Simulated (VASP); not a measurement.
Input of a VASP 6.6.1 run:

Contents of POSCAR:

```
BaHCl
1.0
    4.4274740000      0.0000000000      0.0000000000
    0.0000000000      4.4274740000      0.0000000000
    0.0000000000      0.0000000000      7.2338180000
Ba H Cl
2 2 2
Direct
    0.0000000000      0.5000000000      0.2150000000
    0.5000000000      0.0000000000      0.7850000000
    0.0000000000      0.0000000000      0.0000000000
    0.5000000000      0.5000000000      0.0000000000
    0.0000000000      0.5000000000      0.6500000000
    0.5000000000      0.0000000000      0.3500000000
```

The input INCAR.step1:

```
PREC     = Accurate       # precision mode
ENCUT    = 520            # plane-wave cutoff, eV
ISMEAR   = -5             # smearing method
SIGMA    = 0.1            # smearing width, eV
LREAL    = F              # projectors in reciprocal space
LASPH    = T              # aspherical terms in the spheres
NELM     = 100            # most SCF steps
NBANDS   = 27             # bands
GGA      = PE             # functional
ALGO     = Normal         # electronic algorithm
EDIFF    = 1E-4           # SCF threshold, eV
LWAVE    = T              # write WAVECAR
LCHARG   = F              # write CHGCAR
```

The input INCAR.step2:

```
PREC     = Accurate       # precision mode
ENCUT    = 520            # plane-wave cutoff, eV
EDIFF    = 1E-6           # SCF threshold, eV
ISMEAR   = -5             # smearing method
SIGMA    = 0.1            # smearing width, eV
LREAL    = F              # projectors in reciprocal space
LASPH    = T              # aspherical terms in the spheres
NELM     = 100            # most SCF steps
ALGO     = Normal         # electronic algorithm
ISIF     = 2              # what is computed and relaxed
LWAVE    = F              # write WAVECAR
LCHARG   = T              # write CHGCAR
METAGGA  = R2SCAN         # meta-GGA
LMIXTAU  = T            
LELF     = T              # ELF
LVHAR    = T            
NBANDS   = 27             # bands
ISTART   = 1
```

The input KPOINTS:

```
regular mesh
0
Gamma
  4 4 3
```

Potentials or basis: VASP PAW PBE potentials, release 64 (Ba_sv, H, Cl).

Launch:

```sh
$ cat potpaw_PBE.64/Ba_sv/POTCAR potpaw_PBE.64/H/POTCAR potpaw_PBE.64/Cl/POTCAR > POTCAR
$ cp INCAR.step1 INCAR
$ mpirun -np 1 vasp_std > vasp.out
$ cp INCAR.step2 INCAR
$ mpirun -np 1 vasp_std > vasp.out
```

Problem. Predict the band gap on the k mesh.

Solution. 3.90 eV, indirect (least direct gap 3.98 eV).

Problem. What does it give for the pressure?

Solution. 0.0 GPa.

Forces on the atoms (eV/Å):
```
Ba   0.000  0.000 -0.358
Ba   0.000  0.000  0.358
H    0.000  0.000  0.000
H    0.000  0.000  0.000
Cl   0.000  0.000  0.077
Cl   0.000  0.000 -0.077
```

Caveat: the PAW data sets were made with another functional, which shifts forces and pressure a little; spin-orbit coupling is left out, which moves the levels of the heavy elements; an odd mesh through Γ misses points on the zone boundary, where band edges often lie. r2SCAN opens gaps a little over a GGA but as a rule still falls short of measured ones.

Run time: the r2SCAN single point behind this (6 atoms in its input) took 1.9 min (wall time) on one MPI rank of Intel Xeon Platinum 8488C (Sapphire Rapids). The host was shared with other jobs, which can slow a run.
